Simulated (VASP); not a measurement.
# Ru9CO in VASP: single point with PBE

Aim: the single point of Ru9CO with PBE.

Everything below comes from runs of VASP 6.6.1. Logs are shortened: lines on timing, memory, paths and dates and some standing lists are left out, and cuts for length are marked.

## Step 1: The cell of the first run

The cell holds a slab with vacuum, 11 atoms: a = 4.711 Å, b = 4.711 Å, c = 24.447 Å, α = 90.00°, β = 90.00°, γ = 120.00°.

## Step 2: Single point, PBE

Input file INCAR:

```
PREC     = Accurate       # precision mode
ENCUT    = 520            # plane-wave cutoff, eV
EDIFF    = 1E-6           # SCF threshold, eV
ISMEAR   = 0              # smearing method
SIGMA    = 0.1            # smearing width, eV
LREAL    = F              # projectors in reciprocal space
LASPH    = T              # aspherical terms in the spheres
NELM     = 120            # most SCF steps
ALGO     = Normal         # electronic algorithm
ISIF     = 2              # what is computed and relaxed
LWAVE    = F              # write WAVECAR
LCHARG   = T              # write CHGCAR
LDIPOL   = T            
IDIPOL   = 3            
DIPOL    = 0.5 0.5 0.464
GGA      = PE             # functional
LELF     = T              # ELF
LVHAR    = T            
LVACPOTAV= T            
NBANDS   = 88             # bands
GGA_COMPAT= F            
NELMDL   = -8
```

Input file KPOINTS:

```
Automatic mesh
0
Gamma
  6 6 1
```

Input file POSCAR:

```
Ru9CO
1.0
    4.7112216559      0.0000000000      0.0000000000
   -2.3556108280      4.0800376369      0.0000000000
    0.0000000000      0.0000000000     24.4467694965
Ru C O
9 1 1
Direct
    0.3333333333      0.3333333333      0.3476942016
    0.6666666667      0.0000000000      0.3476942016
    0.0000000000      0.6666666667      0.3476942016
    0.6666666667      0.6678791090      0.4328847249
   -0.0001329095      0.3345338544      0.4314033565
    0.3334662428      0.0013334305      0.4314033565
    0.3354283484      0.3428761438      0.5188841849
    0.6666666667      0.0044979744      0.5178991230
   -0.0020950150      0.6741144621      0.5188841849
    0.6666666667      0.6242453823      0.5798555479
    0.6666666667      0.6645064942      0.6276758324
```

Potentials or basis: VASP PAW PBE potentials, release 64 (Ru_sv, C, O).

Started as:

```sh
cat potpaw_PBE.64/Ru_sv/POTCAR potpaw_PBE.64/C/POTCAR potpaw_PBE.64/O/POTCAR > POTCAR
mpirun -np 1 vasp_std > vasp.out
```

OUTCAR:

```text
PREC = Accurate
   ENCUT = 520
   EDIFF = 1E-6
   ISMEAR = 0
   LREAL = F
   LASPH = T
   NELM = 120
   ISIF = 2
   GGA = PE
   NELMDL = -8

 ion  position               nearest neighbor table
   1  0.333  0.333  0.348-   6 2.58   5 2.58   4 2.61   2 2.72   3 2.72   3 2.72   2 2.72   3 2.72
                             2 2.72
   2  0.667  0.000  0.348-   5 2.58   6 2.58   4 2.60   1 2.72   3 2.72   3 2.72   1 2.72   1 2.72
                             3 2.72
   3  0.000  0.667  0.348-   5 2.58   6 2.58   4 2.61   2 2.72   1 2.72   2 2.72   1 2.72   1 2.72
                             2 2.72
   4  0.667  0.668  0.433-   2 2.60   9 2.61   7 2.61   3 2.61   1 2.61   8 2.61   5 2.72   6 2.72
                             6 2.72   5 2.72   6 2.72   5 2.72
   5  1.000  0.335  0.431-   3 2.58   2 2.58   1 2.58   8 2.63   7 2.65   9 2.67   6 2.72   4 2.72
                             4 2.72   6 2.72   6 2.72   4 2.72
   6  0.333  0.001  0.431-   1 2.58   2 2.58   3 2.58   8 2.63   9 2.65   7 2.67   5 2.72   4 2.72
                             4 2.72   5 2.72   5 2.72   4 2.72
   7  0.335  0.343  0.519-  10 2.08   4 2.61   5 2.65   6 2.67   8 2.70   9 2.70   9 2.73   9 2.73
                             8 2.73   8 2.73
   8  0.667  0.004  0.518-  10 2.35   4 2.61   5 2.63   6 2.63   9 2.70   7 2.70   7 2.73   9 2.73
                             7 2.73   9 2.73
   9  0.998  0.674  0.519-  10 2.08   4 2.61   6 2.65   5 2.67   8 2.70   7 2.70   7 2.73   7 2.73
                             8 2.73   8 2.73
  10  0.667  0.624  0.580-  11 1.18   9 2.08   7 2.08   8 2.35
  11  0.667  0.665  0.628-  10 1.18

  LATTYP: Found a hexagonal cell.
 ALAT       =     4.7112216559
 C/A-ratio  =     5.1890510110

  Lattice vectors:

 A1 = (   4.7112216559,   0.0000000000,   0.0000000000)
 A2 = (  -2.3556108280,   4.0800376369,   0.0000000000)
 A3 = (   0.0000000000,   0.0000000000,  24.4467694965)

Analysis of symmetry for initial positions (statically):
=====================================================================
 Subroutine PRICEL returns:
 Original cell was already a primitive cell.

 Routine SETGRP: Setting up the symmetry group for a
 hexagonal supercell.

 Subroutine GETGRP returns: Found  2 space group operations
 (whereof  1 operations were pure point group operations)
 out of a pool of 24 trial point group operations.

The static configuration has the point symmetry C_1 .
 The point group associated with its full space group is C_1h.

Analysis of symmetry for dynamics (positions and initial velocities):
=====================================================================
 Subroutine PRICEL returns:
 Original cell was already a primitive cell.

 Routine SETGRP: Setting up the symmetry group for a
 hexagonal supercell.

 Subroutine GETGRP returns: Found  2 space group operations
 (whereof  1 operations were pure point group operations)
 out of a pool of 24 trial point group operations.

The dynamic configuration has the point symmetry C_1 .
 The point group associated with its full space group is C_1h.

 Subroutine INISYM returns: Found  2 space group operations
 (whereof  1 operations are pure point group operations),
 and found     1 'primitive' translations

----------------------------------------------------------------------------------------

                                     Primitive cell

  volume of cell :     469.9149

  direct lattice vectors                    reciprocal lattice vectors
     4.711221656  0.000000000  0.000000000     0.212259170  0.122547889  0.000000000
    -2.355610828  4.080037637  0.000000000     0.000000000  0.245095778  0.000000000
     0.000000000  0.000000000 24.446769496     0.000000000  0.000000000  0.040905200

  length of vectors
     4.711221656  4.711221656 24.446769496     0.245095778  0.245095778  0.040905200

  position of ions in fractional coordinates (direct lattice)
     0.333333333  0.333333333  0.347694202
     0.666666667  0.000000000  0.347694202
     0.000000000  0.666666667  0.347694202
     0.666666667  0.667879109  0.432884725
     0.999867090  0.334533854  0.431403356
     0.333466243  0.001333430  0.431403356
     0.335428348  0.342876144  0.518884185
     0.666666667  0.004497974  0.517899123
     0.997904985  0.674114462  0.518884185
     0.666666667  0.624245382  0.579855548
     0.666666667  0.664506494  0.627675832

  ion indices of the primitive-cell ions
   primitive index   ion index
                 1           1
                 2           2
                 3           3
                 4           4
                 5           5
                 6           6
                 7           7
                 8           8
                 9           9
                10          10
                11          11

----------------------------------------------------------------------------------------

 KPOINTS: Automatic mesh

Automatic generation of k-mesh.
 Grid dimensions read from file:
 generate k-points for:    6    6    1

 Generating k-lattice:

  Cartesian coordinates                     Fractional coordinates (reciprocal lattice)
     0.035376528  0.020424648  0.000000000     0.166666667 -0.000000000  0.000000000
     0.000000000  0.040849296  0.000000000     0.000000000  0.166666667  0.000000000
     0.000000000  0.000000000  0.040905200     0.000000000  0.000000000  1.000000000

  Length of vectors
     0.040849296  0.040849296  0.040905200

  Shift w.r.t. Gamma in fractional coordinates (k-lattice)
     0.000000000  0.000000000  0.000000000

 Subroutine IBZKPT returns following result:
 ===========================================

 Found     13 irreducible k-points:

 Following reciprocal coordinates:
            Coordinates               Weight
  0.000000  0.000000  0.000000      1.000000
  0.166667 -0.000000  0.000000      2.000000
  0.000000  0.166667  0.000000      4.000000
  0.333333 -0.000000  0.000000      2.000000
  0.000000  0.333333  0.000000      4.000000
  0.500000 -0.000000  0.000000      1.000000
  0.000000  0.500000  0.000000      2.000000
  0.166667  0.166667  0.000000      4.000000
 -0.166667  0.333333  0.000000      2.000000
  0.333333  0.166667  0.000000      4.000000
 -0.166667  0.500000  0.000000      4.000000
  0.500000  0.333333  0.000000      4.000000
  0.333333  0.333333  0.000000      2.000000
   k-points           NKPTS =     13   k-points in BZ     NKDIM =     13   number of bands    NBANDS=     88
   number of dos      NEDOS =    301   number of ions     NIONS =     11
   total plane-waves  NPLWV = 248832
   dimension x,y,z NGX =    36 NGY =   36 NGZ =  192
   dimension x,y,z NGXF=    72 NGYF=   72 NGZF=  384
   ions per type =               9   1   1
   NGX,Y,Z   is equivalent  to a cutoff of  12.70, 12.70, 13.06 a.u.
   NGXF,Y,Z  is equivalent  to a cutoff of  25.41, 25.41, 26.11 a.u.
 SYSTEM =  unknown system
   PREC   = accura    normal or accurate (medium, high low for compatibility)
   ISTART =      0    job   : 0-new  1-cont  2-samecut
   ICHARG =      2    charge: 1-file 2-atom 10-const
   ISPIN  =      1    spin polarized calculation?
   LNONCOLLINEAR =      F non collinear calculations
   LSORBIT =      F    spin-orbit coupling
   LASPH  =      T    aspherical Exc in radial PAW
   ENCUT  =  520.0 eV  38.22 Ry    6.18 a.u.   8.76  8.76 45.45*2*pi/ulx,y,z
   NELM   =    120;   NELMIN=  2; NELMDL= -8     # of ELM steps
   EDIFF  = 0.1E-05   stopping-criterion for ELM
   LREAL  =      F    real-space projection
   EDIFFG = 0.1E-04   stopping-criterion for IOM
   NSW    =      0    number of steps for IOM
   IBRION =     -1    ionic relax: 0-MD 1-quasi-New 2-CG
   NFREE  =      0    steps in history (QN), initial steepest desc. (CG)
   ISIF   =      2    stress and relaxation
   ISYM   =      2    0-nonsym 1-usesym 2-fastsym
   POTIM  = 0.5000    time-step for ionic-motion
   TEBEG  =    0.0;   TEEND  =   0.0 temperature during run
   PSTRESS=    0.0 pullay stress
   NELECT =     154.0000    total number of electrons
   NUPDOWN=      -1.0000    fix difference up-down
   EMIN   =  10.00;   EMAX   =-10.00  energy-range for DOS
   EFERMI =   0.00;   METHOD = LEGACY
   ISMEAR =     0;   SIGMA  =   0.10  broadening in eV -4-tet -1-fermi 0-gaus
   EFERMI_NEDOS =   21; number of points for ismear=-14 and -15
   IALGO  =     38    algorithm
   IMIX   =      4    mixing-type and parameters
     AMIX     =   0.40;   BMIX     =  1.00
     AMIX_MAG =   1.60;   BMIX_MAG =  1.00
  volume/ion in A,a.u.               =      42.72       288.29
  Fermi-wavevector in a.u.,A,eV,Ry     =   1.128692  2.132918 17.333074  1.273945
  Thomas-Fermi vector in A             =   2.265383
   LORBIT       =      0    0 simple, 1 ext, 2 COOP (PROOUT), +10 PAW based schemes
   GGA     = PE    functional components
   LHFCALC =     F    Hartree Fock is set to
   AEXX    =    0.0000 exact exchange contribution
   IVDW    =     0    specifies the selected vdW correction
   LEPSILON=     F    determine dielectric tensor
   LRPA    =     F    only Hartree local field effects (RPA)
 non-spin polarized calculation
 Gauss-broadening in eV      SIGMA  =   0.10
  energy-cutoff  :      520.00
  volume of cell :      469.91
 maximum number of plane-waves:     12692
 NGX is ok and might be reduce to    36
   NGX = 17   NGY = 17   NGZ = 91

 dipolmoment           0.000000      0.000000     -0.057004 electrons x Angstroem

 number of electron     154.0000014 magnetization

 dipolmoment           0.000000      0.000000      0.138538 electrons x Angstroem

 Free energy of the ion-electron system (eV)
  ---------------------------------------------------
  ext. energy  EPLUGINS =         0.00000000
  ---------------------------------------------------
  free energy    TOTEN  =       -93.87955591 eV

  energy without entropy =      -93.82883345  energy(sigma->0) =      -93.85419468

 E-fermi :   0.1550     XC(G=0):  -4.9190

 val. band max:        0.1413547437   @ k =   0.0000   0.3333   0.0000
 cond. band min:       0.1562915964   @ k =   0.3333   0.3333   0.0000
 fundamental gap:      0.0149368527
 Fermi energy:         0.1549819687

 k-point     1 :       0.0000    0.0000    0.0000
  band No.  band energies     occupation
      1     -73.2556      2.00000
      2     -73.0989      2.00000
      3     -73.0406      2.00000
      4     -72.6529      2.00000
      5     -72.6391      2.00000
      6     -72.5471      2.00000
[... 80 lines left out ...]
     87       1.2640      0.00000
     88       1.3217      0.00000

 k-point     2 :       0.1667   -0.0000    0.0000
  band No.  band energies     occupation
      1     -73.2500      2.00000
      2     -73.0996      2.00000
      3     -73.0456      2.00000
      4     -72.6442      2.00000
      5     -72.6315      2.00000
      6     -72.5512      2.00000
[... 990 lines left out ...]
     87       1.5506      0.00000
     88       1.7149      0.00000

 k-point    13 :       0.3333    0.3333    0.0000
  band No.  band energies     occupation
      1     -73.2299      2.00000
      2     -73.0833      2.00000
      3     -73.0827      2.00000
      4     -72.5866      2.00000
      5     -72.5814      2.00000
      6     -72.5759      2.00000
[... 80 lines left out ...]
     87       1.1020      0.00000
     88       1.1244      0.00000

------------------------ aborting loop because EDIFF is reached ----------------------------------------

  FORCE on cell =-STRESS in cart. coord.  units (eV):
  Direction    XX          YY          ZZ          XY          YZ          ZX
  --------------------------------------------------------------------------------------
  -------------------------------------------------------------------------------------
  Total       -6.6746237     -6.4017428      0.1352499     -0.2363218      0.0908409     -0.0524496
  in kB      -22.7571663    -21.8267773      0.4611354     -0.8057405      0.3097225     -0.1788270
  external PRESSURE =     -14.7076027 kB  Pullay stress =       0.0000000 kB

 VOLUME and BASIS-vectors are now :
 -----------------------------------------------------------------------------
  energy-cutoff  :      520.00
  volume of cell :      469.91
      direct lattice vectors                 reciprocal lattice vectors
     4.711221656  0.000000000  0.000000000     0.212259170  0.122547889  0.000000000
    -2.355610828  4.080037637  0.000000000     0.000000000  0.245095778  0.000000000
     0.000000000  0.000000000 24.446769496     0.000000000  0.000000000  0.040905200

 POSITION                                       TOTAL-FORCE (eV/Angst)
 -----------------------------------------------------------------------------------
      0.78520      1.36001      8.50000        -0.131308     -0.039250      0.037608
      3.14081      0.00000      8.50000         0.032609     -0.056481     -0.034624
     -1.57041      2.72003      8.50000         0.099646      0.094091      0.037608
      1.56755      2.72497     10.58263        -0.000158      0.000273      0.010450
      3.92256      1.36491     10.54642         0.002036      0.007833     -0.005884
      1.56789      0.00544     10.54642        -0.007801      0.002153     -0.005884
      0.77259      1.39895     12.68504         0.010659      0.000886     -0.003194
      3.13022      0.01835     12.66096         0.002822     -0.004887     -0.020636
      3.11340      2.75041     12.68504        -0.006097     -0.008787     -0.003194
      1.67034      2.54694     14.17559         0.048065     -0.083251     -0.655601
      1.57550      2.71121     15.34465        -0.050472      0.087421      0.643350
 -----------------------------------------------------------------------------------
    total drift:                                0.000533     -0.000918     -0.000929

  FREE ENERGIE OF THE ION-ELECTRON SYSTEM (eV)
  ---------------------------------------------------
  free  energy   TOTEN  =       -93.8795559060 eV

  energy  without entropy=      -93.8288334542  energy(sigma->0) =      -93.85419468

 vacuum level on the upper side and lower side of the slab         6.510         5.206
```

Run time: 25 min. Hardware: 1 thread of Intel Xeon Platinum 8375C at 2.90GHz (Ice Lake), shared host; peak memory 0.81 GiB.

Results:

```yaml
Free_energy: -93.8796 eV
Largest_force: 0.663 eV/Å
Band_gap_on_the_k_mesh: zero (bands 77 and 78 overlap by 0.36 eV)
```

Forces on the atoms (eV/Å):
```
Ru  -0.131 -0.039  0.038
Ru   0.033 -0.056 -0.035
Ru   0.100  0.094  0.038
Ru   0.000  0.000  0.010
Ru   0.002  0.008 -0.006
Ru  -0.008  0.002 -0.006
Ru   0.011  0.001 -0.003
Ru   0.003 -0.005 -0.021
Ru  -0.006 -0.009 -0.003
C    0.048 -0.083 -0.656
O   -0.050  0.087  0.643
```

Levels at points of the mesh, in eV from the Fermi level:
```tsv
k point	band 74	band 75	band 76	band 77	band 78	band 79	band 80	band 81
(0.00, 0.00, 0.00)	-0.96	-0.79	-0.70	-0.09	0.25	0.46	0.48	0.54
(0.50, 0.00, 0.00)	-0.42	-0.33	-0.04	0.30	0.36	0.40	0.44	0.56
(0.00, 0.50, 0.00)	-0.49	-0.22	-0.02	0.23	0.33	0.36	0.41	0.60
```
